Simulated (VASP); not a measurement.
# Lu2SiO5 (I4/m) in VASP: single point with PBE

Aim: the single point of Lu2SiO5 with PBE.

Everything below comes from runs of VASP 6.6.1. Logs are shortened: lines on timing, memory, paths and dates and some standing lists are left out, and cuts for length are marked.

## 1. The cell of the first run

The typed cell holds 8 atoms: a = 5.398 Å, b = 5.398 Å, c = 5.398 Å, α = 109.54°, β = 109.54°, γ = 109.33°.

The cell was generated, and may not be a known phase.

## 2. Single point, PBE

File INCAR:

```
PREC = Accurate
ENCUT = 600
EDIFF = 1E-6
ISMEAR = 0
SIGMA = 0.15
LREAL = F
LASPH = T
NELM = 120
ALGO = Normal
ISIF = 2
LWAVE = F
LCHARG = T
GGA = PE
LELF = T
LVHAR = T
NBANDS = 52
GGA_COMPAT = F
```

File KPOINTS:

```
regular mesh
0
Gamma
  3 3 3
```

File POSCAR:

```
Lu2SiO5
1.0
   -3.1135247138      3.1135247138      3.1217241625
    3.1135247138     -3.1135247138      3.1217241625
    3.1135247138      3.1135247138     -3.1217241625
Lu Si O
2 1 5
Direct
    0.2500000000      0.7500000000      0.5000000000
    0.7500000000      0.2500000000      0.5000000000
    0.0000000000      0.0000000000      0.0000000000
   -0.0002119178      0.7286323888      0.7284204710
    0.7286323888      1.0002119178      0.7288443067
    0.2713676112     -0.0002119178      0.2711556933
    1.0002119178      0.2713676112      0.2715795290
    0.5000000000      0.5000000000      0.0000000000
```

Potentials or basis: VASP PAW PBE potentials, release 64 (Lu, Si, O).

The run is started by

```sh
$ cat potpaw_PBE.64/Lu/POTCAR potpaw_PBE.64/Si/POTCAR potpaw_PBE.64/O/POTCAR > POTCAR
$ mpirun -np 1 vasp_std > vasp.out
```

OUTCAR:

```text
PREC = Accurate
   ENCUT = 600
   EDIFF = 1E-6
   ISMEAR = 0
   LREAL = F
   LASPH = T
   NELM = 120
   ISIF = 2
   GGA = PE

 ion  position               nearest neighbor table
   1  0.250  0.750  0.500-   5 2.11   4 2.11   7 2.11   6 2.11   2 3.12   2 3.12
   2  0.750  0.250  0.500-   6 2.11   4 2.11   7 2.11   5 2.11   1 3.12   1 3.12
   3  0.000  0.000  0.000-   5 1.69   6 1.69   4 1.69   7 1.69
   4  1.000  0.729  0.728-   3 1.69   2 2.11   1 2.11
   5  0.729  0.000  0.729-   3 1.69   1 2.11   2 2.11
   6  0.271  1.000  0.271-   3 1.69   2 2.11   1 2.11
   7  0.000  0.271  0.272-   3 1.69   2 2.11   1 2.11
   8  0.500  0.500  0.000-

  LATTYP: Found a body centered tetragonal cell.
 ALAT       =     6.2270494276
 C/A-ratio  =     1.0026334940

  Lattice vectors:

 A1 = (  -3.1135247138,   3.1135247138,   3.1217241625)
 A2 = (   3.1135247138,  -3.1135247138,   3.1217241625)
 A3 = (   3.1135247138,   3.1135247138,  -3.1217241625)

Analysis of symmetry for initial positions (statically):
=====================================================================
 Subroutine PRICEL returns:
 Original cell was already a primitive cell.

 Routine SETGRP: Setting up the symmetry group for a
 body centered tetragonal supercell.

 Subroutine GETGRP returns: Found  8 space group operations
 (whereof  8 operations were pure point group operations)
 out of a pool of 16 trial point group operations.

The static configuration has the point symmetry C_4h.

Analysis of symmetry for dynamics (positions and initial velocities):
=====================================================================
 Subroutine PRICEL returns:
 Original cell was already a primitive cell.

 Routine SETGRP: Setting up the symmetry group for a
 body centered tetragonal supercell.

 Subroutine GETGRP returns: Found  8 space group operations
 (whereof  8 operations were pure point group operations)
 out of a pool of 16 trial point group operations.

The dynamic configuration has the point symmetry C_4h.

 Subroutine INISYM returns: Found  8 space group operations
 (whereof  8 operations are pure point group operations),
 and found     1 'primitive' translations

----------------------------------------------------------------------------------------

                                     Primitive cell

  volume of cell :     121.0484

  direct lattice vectors                    reciprocal lattice vectors
    -3.113524714  3.113524714  3.121724163     0.000000000  0.160589700  0.160167899
     3.113524714 -3.113524714  3.121724163     0.160589700  0.000000000  0.160167899
     3.113524714  3.113524714 -3.121724163     0.160589700  0.160589700  0.000000000

  length of vectors
     5.397521101  5.397521101  5.397521101     0.226810069  0.226810069  0.227108132

  position of ions in fractional coordinates (direct lattice)
     0.250000000  0.750000000  0.500000000
     0.750000000  0.250000000  0.500000000
     0.000000000  0.000000000  0.000000000
     0.999788082  0.728632389  0.728420471
     0.728632389  0.000211918  0.728844307
     0.271367611  0.999788082  0.271155693
     0.000211918  0.271367611  0.271579529
     0.500000000  0.500000000  0.000000000

  ion indices of the primitive-cell ions
   primitive index   ion index
                 1           1
                 2           2
                 3           3
                 4           4
                 5           5
                 6           6
                 7           7
                 8           8

----------------------------------------------------------------------------------------

 KPOINTS: regular mesh

Automatic generation of k-mesh.
 Grid dimensions read from file:
 generate k-points for:    3    3    3

 Generating k-lattice:

  Cartesian coordinates                     Fractional coordinates (reciprocal lattice)
     0.000000000  0.053529900  0.053389300     0.333333333 -0.000000000  0.000000000
     0.053529900  0.000000000  0.053389300    -0.000000000  0.333333333  0.000000000
     0.053529900  0.053529900  0.000000000     0.000000000  0.000000000  0.333333333

  Length of vectors
     0.075603356  0.075603356  0.075702711

  Shift w.r.t. Gamma in fractional coordinates (k-lattice)
     0.000000000  0.000000000  0.000000000

 Subroutine IBZKPT returns following result:
 ===========================================

 Found      6 irreducible k-points:

 Following reciprocal coordinates:
            Coordinates               Weight
  0.000000  0.000000  0.000000      1.000000
  0.333333 -0.000000  0.000000      8.000000
  0.333333  0.333333  0.000000      8.000000
 -0.333333  0.333333  0.000000      4.000000
 -0.333333  0.333333  0.333333      4.000000
 -0.333333 -0.333333  0.333333      2.000000
   k-points           NKPTS =      6   k-points in BZ     NKDIM =      6   number of bands    NBANDS=     52
   number of dos      NEDOS =    301   number of ions     NIONS =      8
   total plane-waves  NPLWV = 110592
   dimension x,y,z NGX =    48 NGY =   48 NGZ =   48
   dimension x,y,z NGXF=    96 NGYF=   96 NGZF=   96
   ions per type =               2   1   5
   NGX,Y,Z   is equivalent  to a cutoff of  14.78, 14.78, 14.78 a.u.
   NGXF,Y,Z  is equivalent  to a cutoff of  29.57, 29.57, 29.57 a.u.
 SYSTEM =  unknown system
   PREC   = accura    normal or accurate (medium, high low for compatibility)
   ISTART =      0    job   : 0-new  1-cont  2-samecut
   ICHARG =      2    charge: 1-file 2-atom 10-const
   ISPIN  =      1    spin polarized calculation?
   LNONCOLLINEAR =      F non collinear calculations
   LSORBIT =      F    spin-orbit coupling
   LASPH  =      T    aspherical Exc in radial PAW
   ENCUT  =  600.0 eV  44.10 Ry    6.64 a.u.  10.78 10.78 10.78*2*pi/ulx,y,z
   NELM   =    120;   NELMIN=  2; NELMDL= -5     # of ELM steps
   EDIFF  = 0.1E-05   stopping-criterion for ELM
   LREAL  =      F    real-space projection
[... 7 lines left out ...]
   TEBEG  =    0.0;   TEEND  =   0.0 temperature during run
   PSTRESS=    0.0 pullay stress
   NELECT =      84.0000    total number of electrons
   NUPDOWN=      -1.0000    fix difference up-down
   EMIN   =  10.00;   EMAX   =-10.00  energy-range for DOS
   EFERMI =   0.00;   METHOD = LEGACY
   ISMEAR =     0;   SIGMA  =   0.15  broadening in eV -4-tet -1-fermi 0-gaus
   EFERMI_NEDOS =   21; number of points for ismear=-14 and -15
   IALGO  =     38    algorithm
   IMIX   =      4    mixing-type and parameters
     AMIX     =   0.40;   BMIX     =  1.00
     AMIX_MAG =   1.60;   BMIX_MAG =  1.00
  volume/ion in A,a.u.               =      15.13       102.11
  Fermi-wavevector in a.u.,A,eV,Ry     =   1.449378  2.738927 28.581696  2.100695
  Thomas-Fermi vector in A             =   2.567111
   LORBIT       =      0    0 simple, 1 ext, 2 COOP (PROOUT), +10 PAW based schemes
   GGA     = PE    functional components
   LHFCALC =     F    Hartree Fock is set to
   AEXX    =    0.0000 exact exchange contribution
   IVDW    =     0    specifies the selected vdW correction
   LEPSILON=     F    determine dielectric tensor
   LRPA    =     F    only Hartree local field effects (RPA)
 non-spin polarized calculation
 Gauss-broadening in eV      SIGMA  =   0.15
  energy-cutoff  :      600.00
  volume of cell :      121.05
 maximum number of plane-waves:      4093
 NGX is ok and might be reduce to    48
   NGX = 21   NGY = 21   NGZ = 21

 number of electron      84.0000000 magnetization

 Free energy of the ion-electron system (eV)
  ---------------------------------------------------
  ext. energy  EPLUGINS =         0.00000000
  ---------------------------------------------------
  free energy    TOTEN  =       -58.07176317 eV

  energy without entropy =      -58.07172149  energy(sigma->0) =      -58.07174233

 E-fermi :   2.8705     XC(G=0): -10.0197

 val. band max:        2.4945082561   @ k =   0.0000   0.0000   0.0000
 cond. band min:       3.2089810287   @ k =   0.0000   0.0000   0.0000
 fundamental gap:      0.7144727727
 Fermi energy:         2.8705430725

 k-point     1 :       0.0000    0.0000    0.0000
  band No.  band energies     occupation
      1     -53.4857      2.00000
      2     -53.4408      2.00000
      3     -25.0467      2.00000
      4     -24.4491      2.00000
      5     -24.4491      2.00000
      6     -24.2211      2.00000
[... 44 lines left out ...]
     51       8.7237      0.00000
     52       8.7267      0.00000

 k-point     2 :       0.3333   -0.0000    0.0000
  band No.  band energies     occupation
      1     -53.4745      2.00000
      2     -53.4521      2.00000
      3     -24.8047      2.00000
      4     -24.4353      2.00000
      5     -24.4319      2.00000
      6     -24.2555      2.00000
[... 44 lines left out ...]
     51       8.1353      0.00000
     52       8.4470      0.00000

 k-point     3 :       0.3333    0.3333    0.0000
  band No.  band energies     occupation
      1     -53.4743      2.00000
      2     -53.4522      2.00000
      3     -24.8177      2.00000
      4     -24.4601      2.00000
      5     -24.4207      2.00000
      6     -24.2485      2.00000
[... 44 lines left out ...]
     51       8.1210      0.00000
     52       8.4214      0.00000

 k-point     4 :      -0.3333    0.3333    0.0000
  band No.  band energies     occupation
      1     -53.4855      2.00000
      2     -53.4410      2.00000
      3     -25.0602      2.00000
      4     -24.4818      2.00000
      5     -24.4410      2.00000
      6     -24.2227      2.00000
[... 44 lines left out ...]
     51       8.6642      0.00000
     52       8.7295      0.00000

 k-point     5 :      -0.3333    0.3333    0.3333
  band No.  band energies     occupation
      1     -53.4853      2.00000
      2     -53.4412      2.00000
      3     -25.0783      2.00000
      4     -24.4706      2.00000
      5     -24.4676      2.00000
      6     -24.2106      2.00000
[... 44 lines left out ...]
     51       8.4931      0.00000
     52       8.6910      0.00000

 k-point     6 :      -0.3333   -0.3333    0.3333
  band No.  band energies     occupation
      1     -53.4742      2.00000
      2     -53.4524      2.00000
      3     -24.8344      2.00000
      4     -24.4434      2.00000
      5     -24.4434      2.00000
      6     -24.2423      2.00000
[... 44 lines left out ...]
     51       8.2139      0.00000
     52       8.5044      0.00000

------------------------ aborting loop because EDIFF is reached ----------------------------------------

  FORCE on cell =-STRESS in cart. coord.  units (eV):
  Direction    XX          YY          ZZ          XY          YZ          ZX
  --------------------------------------------------------------------------------------
  -------------------------------------------------------------------------------------
  Total        0.4450059      0.4450059      1.4025079      0.0000000      0.0000000      0.0000000
  in kB        5.8900256      5.8900256     18.5633669      0.0000003      0.0000000      0.0000000
  external PRESSURE =      10.1144727 kB  Pullay stress =       0.0000000 kB

 VOLUME and BASIS-vectors are now :
 -----------------------------------------------------------------------------
  energy-cutoff  :      600.00
  volume of cell :      121.05
      direct lattice vectors                 reciprocal lattice vectors
    -3.113524714  3.113524714  3.121724163     0.000000000  0.160589700  0.160167899
     3.113524714 -3.113524714  3.121724163     0.160589700  0.000000000  0.160167899
     3.113524714  3.113524714 -3.121724163     0.160589700  0.160589700  0.000000000

 POSITION                                       TOTAL-FORCE (eV/Angst)
 -----------------------------------------------------------------------------------
      3.11352      0.00000      1.56086        -0.000000      0.000000     -0.000000
      0.00000      3.11352      1.56086         0.000000     -0.000000     -0.000000
      0.00000      0.00000      0.00000        -0.000000     -0.000000      0.000000
      1.42371      3.11221      3.12172         0.087870      0.000412     -0.000000
      0.00132      4.53723     -0.00000        -0.000412      0.087870      0.000000
      3.11221     -1.42371      3.12172         0.000412     -0.087870     -0.000000
      1.68982      0.00132      0.00000        -0.087870     -0.000412      0.000000
      0.00000      0.00000      3.12172         0.000000     -0.000000      0.000000
 -----------------------------------------------------------------------------------
    total drift:                                0.000000      0.000000     -0.000000

  FREE ENERGIE OF THE ION-ELECTRON SYSTEM (eV)
  ---------------------------------------------------
  free  energy   TOTEN  =       -58.0717631678 eV

  energy  without entropy=      -58.0717214940  energy(sigma->0) =      -58.07174233
```

Run time: 2 min. Hardware: 1 thread of Intel Xeon (Emerald Rapids), shared host; peak memory 0.35 GiB.

What came out:

| Property | Result |
| --- | --- |
| Free energy | -58.0718 eV |
| Pressure | 1.0 GPa |
| Largest force | 0.088 eV/Å |
| Band gap on the k mesh | 0.71 eV |

Forces on the atoms (eV/Å):
```
Lu   0.000  0.000  0.000
Lu   0.000  0.000  0.000
Si   0.000  0.000  0.000
O    0.088  0.000  0.000
O    0.000  0.088  0.000
O    0.000 -0.088  0.000
O   -0.088  0.000  0.000
O    0.000  0.000  0.000
```

Caveat: the k points lie up to 0.48 Å⁻¹ apart; semilocal functionals underestimate gaps, and a narrow one can read as zero; spin-orbit coupling is left out, which moves the levels of the heavy elements.
